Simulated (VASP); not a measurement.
# Si15PC16 (a cell with a defect) in VASP: settings compared

Aim: see how the results for Si15PC16 (a cell with a defect) move with the level of theory and the settings. Levels: PBE, LDA. Tasks: single point.

Everything below comes from runs of VASP 6.6.1. Logs are shortened: lines on timing, memory, paths and dates and some standing lists are left out, and cuts for length are marked.

### 1 The cell of the first run

The cell holds a defect, 32 atoms: a = 6.188 Å, b = 6.188 Å, c = 10.129 Å, α = 90.00°, β = 90.00°, γ = 120.00°.

### 2 Single point, PBE

The input, INCAR:

```
PREC = Accurate
ENCUT = 520
EDIFF = 1E-6
ISMEAR = 0
SIGMA = 0.01
LREAL = Auto
LASPH = True
NELM = 120
ALGO = Normal
ISIF = 2
LWAVE = False
LCHARG = False
GGA = PE
NBANDS = 86
NELECT = 130.0
GGA_COMPAT = False
```

The input, KPOINTS:

```
Automatic mesh
0
Gamma
  1 1 1
  0.25 0.25 0.25
```

The input, POSCAR:

```
Si15PC16
1.0
    6.1882622162      0.0000000581      0.0000000000
   -3.0941311584      5.3591922554      0.0000000000
    0.0000000000      0.0000000000     10.1293014705
Si P C
15 1 16
Direct
    0.3347716010      0.1664041595      0.9374156526
    0.0022871186     -0.0071200612      0.6877689276
    0.0093555489      0.0075272319      0.1863715227
    0.3345726468      0.6656025645      0.9382359666
    0.1677699498      0.8362390032      0.4406270121
    0.0037896303      0.5028854136      0.6873075342
    0.0101275541      0.5098948101      0.1854513998
    0.8340794676      0.1648850386      0.9363551947
    0.6628725470      0.3302747533      0.4344000660
    0.5025528561     -0.0026121691      0.6877710469
    0.5057379712      0.0053572511      0.1866978816
    0.8320594992      0.6629290514      0.9364826416
    0.6640934623      0.8341371833      0.4355441193
    0.4954217627      0.4957694381      0.6853199503
    0.5104309338      0.5088320654      0.1844093528
    0.1316213117      0.3187043860      0.4296825103
    0.3362203139      0.1628071424      0.7504254034
    0.1811791683      0.3496136592      0.2476336253
   -0.0011851339     -0.0058987405      0.5049364688
    0.0008974907      0.0002444614     -0.0000137670
    0.3368993233      0.6643955600      0.7509194509
    0.1749253616      0.8434587807      0.2508951751
   -0.0014054910      0.5069943320      0.5041769831
    0.0005734021      0.4998025802      0.0002837953
    0.8373725598      0.1631053022      0.7506530896
    0.6742803346      0.3401265504      0.2490998275
    0.5022739987     -0.0003587258      0.5017423167
    0.5009660443      0.0013030972      0.0004897285
    0.8305491324      0.6580007810      0.7510052306
    0.6762683528      0.8419913986      0.2492546597
    0.4782995789      0.4887000996      0.4961770200
    0.5019796659      0.5017139053     -0.0003060453
```

Potentials or basis: VASP PAW PBE potentials, release 64 (Si, P, C).

The run is started by

```
$ cat potpaw_PBE.64/Si/POTCAR potpaw_PBE.64/P/POTCAR potpaw_PBE.64/C/POTCAR > POTCAR
$ mpirun -np 1 vasp_std > vasp.out
```

OUTCAR:

```text
PREC = Accurate
   ENCUT = 520
   EDIFF = 1E-6
   ISMEAR = 0
   LREAL = Auto
   LASPH = True
   NELM = 120
   ISIF = 2
   GGA = PE
   NELECT = 130.0

 ion  position               nearest neighbor table
   1  0.335  0.166  0.937-  28 1.89  17 1.89  20 1.90  32 1.90   3 3.07  12 3.08  11 3.09   4 3.09
                             8 3.09   2 3.09   8 3.09   4 3.10  15 3.10  14 3.10  10 3.11  12 3.11
   2  0.002  0.993  0.688-  19 1.85  17 1.90  29 1.91  25 1.91   6 3.04   5 3.04  12 3.08  10 3.08
                            14 3.08   1 3.09  10 3.11  14 3.11   8 3.11  13 3.13
   3  0.009  0.008  0.186-  22 1.88  20 1.89  30 1.90  18 1.94  16 2.98   1 3.07  11 3.08   7 3.08
                            15 3.09   8 3.10  15 3.10   7 3.11  11 3.11   5 3.12  13 3.13  12 3.13
   4  0.335  0.666  0.938-  32 1.88  24 1.90  21 1.90  28 1.91   7 3.05  15 3.07  12 3.09   1 3.09
                             8 3.09   8 3.10  10 3.10   1 3.10   6 3.10  12 3.10  11 3.11  14 3.12
   5  0.168  0.836  0.441-  19 1.87  23 1.88  27 1.90  22 1.92   2 3.04   9 3.06   6 3.07  13 3.08
                            10 3.08  13 3.11   7 3.12   3 3.12   9 3.13  11 3.15
   6  0.004  0.503  0.687-  23 1.86  29 1.88  21 1.90  25 1.93   2 3.04  14 3.06   5 3.07  10 3.07
                            12 3.09   4 3.10   8 3.11  10 3.12  14 3.12   9 3.15
   7  0.010  0.510  0.185-  24 1.88  18 1.88  22 1.91  26 1.91  16 3.00   4 3.05  11 3.07   3 3.08
                            12 3.08  15 3.09  15 3.10   3 3.11   5 3.12  11 3.12   8 3.13   9 3.13
   8  0.834  0.165  0.936-  25 1.88  20 1.89  28 1.90  24 1.91  10 3.08  11 3.09  12 3.09   4 3.09
                             1 3.09   1 3.09   3 3.10   4 3.10  12 3.10   6 3.11   2 3.11   7 3.13
   9  0.663  0.330  0.434-  26 1.88  27 1.90  23 1.93  31 1.94  16 2.94  11 3.05   5 3.06  13 3.07
[... 17 lines left out ...]
  19  0.999  0.994  0.505-   2 1.85   5 1.87  16 1.91  13 1.93
  20  0.001  0.000  1.000-   3 1.89   8 1.89   1 1.90  12 1.92
  21  0.337  0.664  0.751-  14 1.88  10 1.90   4 1.90   6 1.90
  22  0.175  0.843  0.251-   3 1.88  11 1.89   7 1.91   5 1.92
[... 8 lines left out ...]
  31  0.478  0.489  0.496-  14 1.92   9 1.94  13 1.95  16 1.98
  32  0.502  0.502  1.000-  15 1.87  12 1.88   4 1.88   1 1.90

  LATTYP: Found a hexagonal cell.
 ALAT       =     6.1882622162
 C/A-ratio  =     1.6368571849

  Lattice vectors:

 A1 = (   6.1882622162,   0.0000000581,   0.0000000000)
 A2 = (  -3.0941311584,   5.3591922554,   0.0000000000)
 A3 = (   0.0000000000,   0.0000000000,  10.1293014705)

Analysis of symmetry for initial positions (statically):
=====================================================================
 Subroutine PRICEL returns:
 Original cell was already a primitive cell.

 Routine SETGRP: Setting up the symmetry group for a
 hexagonal supercell.

 Subroutine GETGRP returns: Found  1 space group operations
 (whereof  1 operations were pure point group operations)
 out of a pool of 24 trial point group operations.

The static configuration has the point symmetry C_1 .

Analysis of symmetry for dynamics (positions and initial velocities):
=====================================================================
 Subroutine PRICEL returns:
 Original cell was already a primitive cell.

 Routine SETGRP: Setting up the symmetry group for a
 hexagonal supercell.

 Subroutine GETGRP returns: Found  1 space group operations
 (whereof  1 operations were pure point group operations)
 out of a pool of 24 trial point group operations.

The dynamic configuration has the point symmetry C_1 .

 Subroutine INISYM returns: Found  1 space group operations
 (whereof  1 operations are pure point group operations),
 and found     1 'primitive' translations

----------------------------------------------------------------------------------------

                                     Primitive cell

  volume of cell :     335.9290

  direct lattice vectors                    reciprocal lattice vectors
     6.188262216  0.000000058  0.000000000     0.161596254  0.093297643  0.000000000
    -3.094131158  5.359192255  0.000000000    -0.000000002  0.186595283  0.000000000
     0.000000000  0.000000000 10.129301470     0.000000000  0.000000000  0.098723491

  length of vectors
     6.188262216  6.188262216 10.129301470     0.186595283  0.186595283  0.098723491

  position of ions in fractional coordinates (direct lattice)
     0.334771601  0.166404159  0.937415653
     0.002287119  0.992879939  0.687768928
     0.009355549  0.007527232  0.186371523
     0.334572647  0.665602564  0.938235967
     0.167769950  0.836239003  0.440627012
     0.003789630  0.502885414  0.687307534
[... 24 lines left out ...]
     0.478299579  0.488700100  0.496177020
     0.501979666  0.501713905  0.999693955

  ion indices of the primitive-cell ions
   primitive index   ion index
                 1           1
                 2           2
                 3           3
                 4           4
                 5           5
                 6           6
[... 24 lines left out ...]
                31          31
                32          32

----------------------------------------------------------------------------------------

 KPOINTS: Automatic mesh

Automatic generation of k-mesh.
 Grid dimensions read from file:
 generate k-points for:    1    1    1

 Generating k-lattice:

  Cartesian coordinates                     Fractional coordinates (reciprocal lattice)
     0.161596254  0.093297643  0.000000000     1.000000000  0.000000000  0.000000000
    -0.000000002  0.186595283  0.000000000     0.000000000  1.000000000  0.000000000
     0.000000000  0.000000000  0.098723491     0.000000000  0.000000000  1.000000000

  Length of vectors
     0.186595283  0.186595283  0.098723491

  Shift w.r.t. Gamma in fractional coordinates (k-lattice)
     0.250000000  0.250000000  0.250000000

 Subroutine IBZKPT returns following result:
 ===========================================

 Found      6 irreducible k-points:

 Following reciprocal coordinates:
            Coordinates               Weight
  0.250000  0.250000  0.250000      2.000000
 -0.250000  0.500000  0.250000      2.000000
  0.500000  0.250000  0.250000      2.000000
 -0.250000 -0.250000  0.250000      2.000000
  0.250000  0.500000  0.250000      2.000000
  0.500000 -0.250000  0.250000      2.000000
   k-points           NKPTS =      6   k-points in BZ     NKDIM =      6   number of bands    NBANDS=     86
   number of dos      NEDOS =    301   number of ions     NIONS =     32
   total plane-waves  NPLWV = 184320
   dimension x,y,z NGX =    48 NGY =   48 NGZ =   80
   dimension x,y,z NGXF=    96 NGYF=   96 NGZF=  160
   ions per type =              15   1  16
   NGX,Y,Z   is equivalent  to a cutoff of  12.90, 12.90, 13.13 a.u.
   NGXF,Y,Z  is equivalent  to a cutoff of  25.79, 25.79, 26.26 a.u.
 SYSTEM =  unknown system
   PREC   = accura    normal or accurate (medium, high low for compatibility)
   ISTART =      0    job   : 0-new  1-cont  2-samecut
   ICHARG =      2    charge: 1-file 2-atom 10-const
   ISPIN  =      1    spin polarized calculation?
   LNONCOLLINEAR =      F non collinear calculations
   LSORBIT =      F    spin-orbit coupling
   LASPH  =      T    aspherical Exc in radial PAW
   ENCUT  =  520.0 eV  38.22 Ry    6.18 a.u.  11.51 11.51 18.83*2*pi/ulx,y,z
   NELM   =    120;   NELMIN=  2; NELMDL= -5     # of ELM steps
   EDIFF  = 0.1E-05   stopping-criterion for ELM
   LREAL  =      T    real-space projection
   EDIFFG = 0.1E-04   stopping-criterion for IOM
   NSW    =      0    number of steps for IOM
   IBRION =     -1    ionic relax: 0-MD 1-quasi-New 2-CG
   NFREE  =      0    steps in history (QN), initial steepest desc. (CG)
   ISIF   =      2    stress and relaxation
   ISYM   =      2    0-nonsym 1-usesym 2-fastsym
   POTIM  = 0.5000    time-step for ionic-motion
   TEBEG  =    0.0;   TEEND  =   0.0 temperature during run
   PSTRESS=    0.0 pullay stress
   NELECT =     130.0000    total number of electrons
   NUPDOWN=      -1.0000    fix difference up-down
   EMIN   =  10.00;   EMAX   =-10.00  energy-range for DOS
   EFERMI =   0.00;   METHOD = LEGACY
   ISMEAR =     0;   SIGMA  =   0.01  broadening in eV -4-tet -1-fermi 0-gaus
   EFERMI_NEDOS =   21; number of points for ismear=-14 and -15
   IALGO  =     38    algorithm
   IMIX   =      4    mixing-type and parameters
     AMIX     =   0.40;   BMIX     =  1.00
     AMIX_MAG =   1.60;   BMIX_MAG =  1.00
  volume/ion in A,a.u.               =      10.50        70.84
  Fermi-wavevector in a.u.,A,eV,Ry     =   1.192999  2.254441 19.364448  1.423247
  Thomas-Fermi vector in A             =   2.329024
   LORBIT       =      0    0 simple, 1 ext, 2 COOP (PROOUT), +10 PAW based schemes
   GGA     = PE    functional components
   LHFCALC =     F    Hartree Fock is set to
   AEXX    =    0.0000 exact exchange contribution
   IVDW    =     0    specifies the selected vdW correction
   LEPSILON=     F    determine dielectric tensor
   LRPA    =     F    only Hartree local field effects (RPA)
 non-spin polarized calculation
 Gauss-broadening in eV      SIGMA  =   0.01
  energy-cutoff  :      520.00
  volume of cell :      335.93
 maximum number of plane-waves:      9026
 NGX is ok and might be reduce to    48
   NGX = 23   NGY = 23   NGZ = 37

 number of electron     130.0000001 magnetization

 Free energy of the ion-electron system (eV)
  ---------------------------------------------------
  ext. energy  EPLUGINS =         0.00000000
  ---------------------------------------------------
  free energy    TOTEN  =      -232.51502168 eV

  energy without entropy =     -232.51502168  energy(sigma->0) =     -232.51502168

 E-fermi :  11.2455     XC(G=0): -11.3803

 val. band max:       11.1768136948   @ k =  -0.2500   0.5000   0.2500
 cond. band min:      11.3105548106   @ k =  -0.2500   0.5000   0.2500
 fundamental gap:      0.1337411158
 Fermi energy:        11.2455189313

 k-point     1 :       0.2500    0.2500    0.2500
  band No.  band energies     occupation
      1      -6.8947      2.00000
      2      -6.2198      2.00000
      3      -5.7853      2.00000
      4      -5.5989      2.00000
      5      -5.2107      2.00000
      6      -5.0556      2.00000
[... 469 lines left out ...]
     76      13.3770      0.00000
     77      13.5801      0.00000
 [bands above 77 left out]

------------------------ aborting loop because EDIFF is reached ----------------------------------------

  FORCE on cell =-STRESS in cart. coord.  units (eV):
  Direction    XX          YY          ZZ          XY          YZ          ZX
  --------------------------------------------------------------------------------------
  -------------------------------------------------------------------------------------
  Total       -0.3641108     -0.6883806     26.6688894     -2.7813161     -4.8155602     -4.8836447
  in kB       -1.7365870     -3.2831568    127.1943932    -13.2651874    -22.9672954    -23.2920171
  external PRESSURE =      40.7248831 kB  Pullay stress =       0.0000000 kB

 VOLUME and BASIS-vectors are now :
 -----------------------------------------------------------------------------
  energy-cutoff  :      520.00
  volume of cell :      335.93
      direct lattice vectors                 reciprocal lattice vectors
     6.188262216  0.000000058  0.000000000     0.161596254  0.093297643  0.000000000
    -3.094131158  5.359192255  0.000000000    -0.000000002  0.186595283  0.000000000
     0.000000000  0.000000000 10.129301470     0.000000000  0.000000000  0.098723491

 POSITION                                       TOTAL-FORCE (eV/Angst)
 -----------------------------------------------------------------------------------
      1.55678      0.89179      9.49537        -0.126277      0.079023     -0.009742
     -3.05795      5.32103      6.96662        -0.023186      0.151922      0.184502
      0.03460      0.04034      1.88781        -0.223927      0.119699     -0.085694
      0.01096      3.56709      9.50367        -0.103827      0.099506     -0.013903
     -1.54923      4.48157      4.46324         0.404127      0.026364     -0.419488
     -1.53254      2.69506      6.96195         0.251306     -0.422684      0.200370
[... 24 lines left out ...]
      1.44774      2.61904      5.02593         0.061399      0.079059      0.262637
      1.55401      2.68878     10.12620         0.183669     -0.157682     -0.170468
 -----------------------------------------------------------------------------------
    total drift:                               -0.052214      0.003052     -0.001649

  FREE ENERGIE OF THE ION-ELECTRON SYSTEM (eV)
  ---------------------------------------------------
  free  energy   TOTEN  =      -232.5150216827 eV

  energy  without entropy=     -232.5150216827  energy(sigma->0) =     -232.51502168
```

Run time: 5.7 min. Hardware: 1 thread of Intel Xeon 8481C, shared host; peak memory 0.47 GiB.

Results:

| Property | Result |
| --- | --- |
| Free energy | -232.5150 eV |
| Largest force | 0.583 eV/Å |

Forces on the atoms (eV/Å):
```
Si  -0.126  0.079 -0.010
Si  -0.023  0.152  0.185
Si  -0.224  0.120 -0.086
Si  -0.104  0.100 -0.014
Si   0.404  0.026 -0.419
Si   0.251 -0.423  0.200
Si  -0.283  0.022  0.082
Si  -0.087  0.076  0.153
Si   0.113 -0.115 -0.024
Si   0.091  0.066 -0.053
Si   0.123  0.063 -0.021
Si  -0.087  0.196  0.193
Si   0.010 -0.054 -0.261
Si   0.153 -0.266 -0.189
Si   0.045  0.161  0.061
P    0.126  0.093 -0.173
C   -0.211  0.066  0.010
C    0.134 -0.323  0.316
C   -0.207 -0.061  0.079
C    0.148 -0.081 -0.062
C   -0.334  0.096  0.001
C    0.054 -0.166  0.185
C    0.050 -0.185 -0.128
C    0.128 -0.056 -0.157
C   -0.158  0.174 -0.131
C    0.141  0.049  0.072
C   -0.238  0.100  0.110
C    0.142 -0.126 -0.017
C   -0.290  0.276 -0.154
C    0.012  0.021  0.161
C    0.061  0.079  0.263
C    0.184 -0.158 -0.170
```

Levels at points of the mesh, in eV from the Fermi level:
```tsv
k point	band 61	band 62	band 63	band 64	band 65	band 66	band 67	band 68	band 69	band 70
(0.25, 0.25, 0.25)	-4.61	-4.52	-4.30	-3.99	-0.26	0.21	0.41	0.62	0.79	0.91
```

Caveat: the k points lie up to 0.59 Å⁻¹ apart; the cell carries a net charge on a neutralising background, which shifts energy and pressure; the cell is charged against a uniform background, so pressure and absolute levels hang on convention.

(Continued in part 2 of 2.)
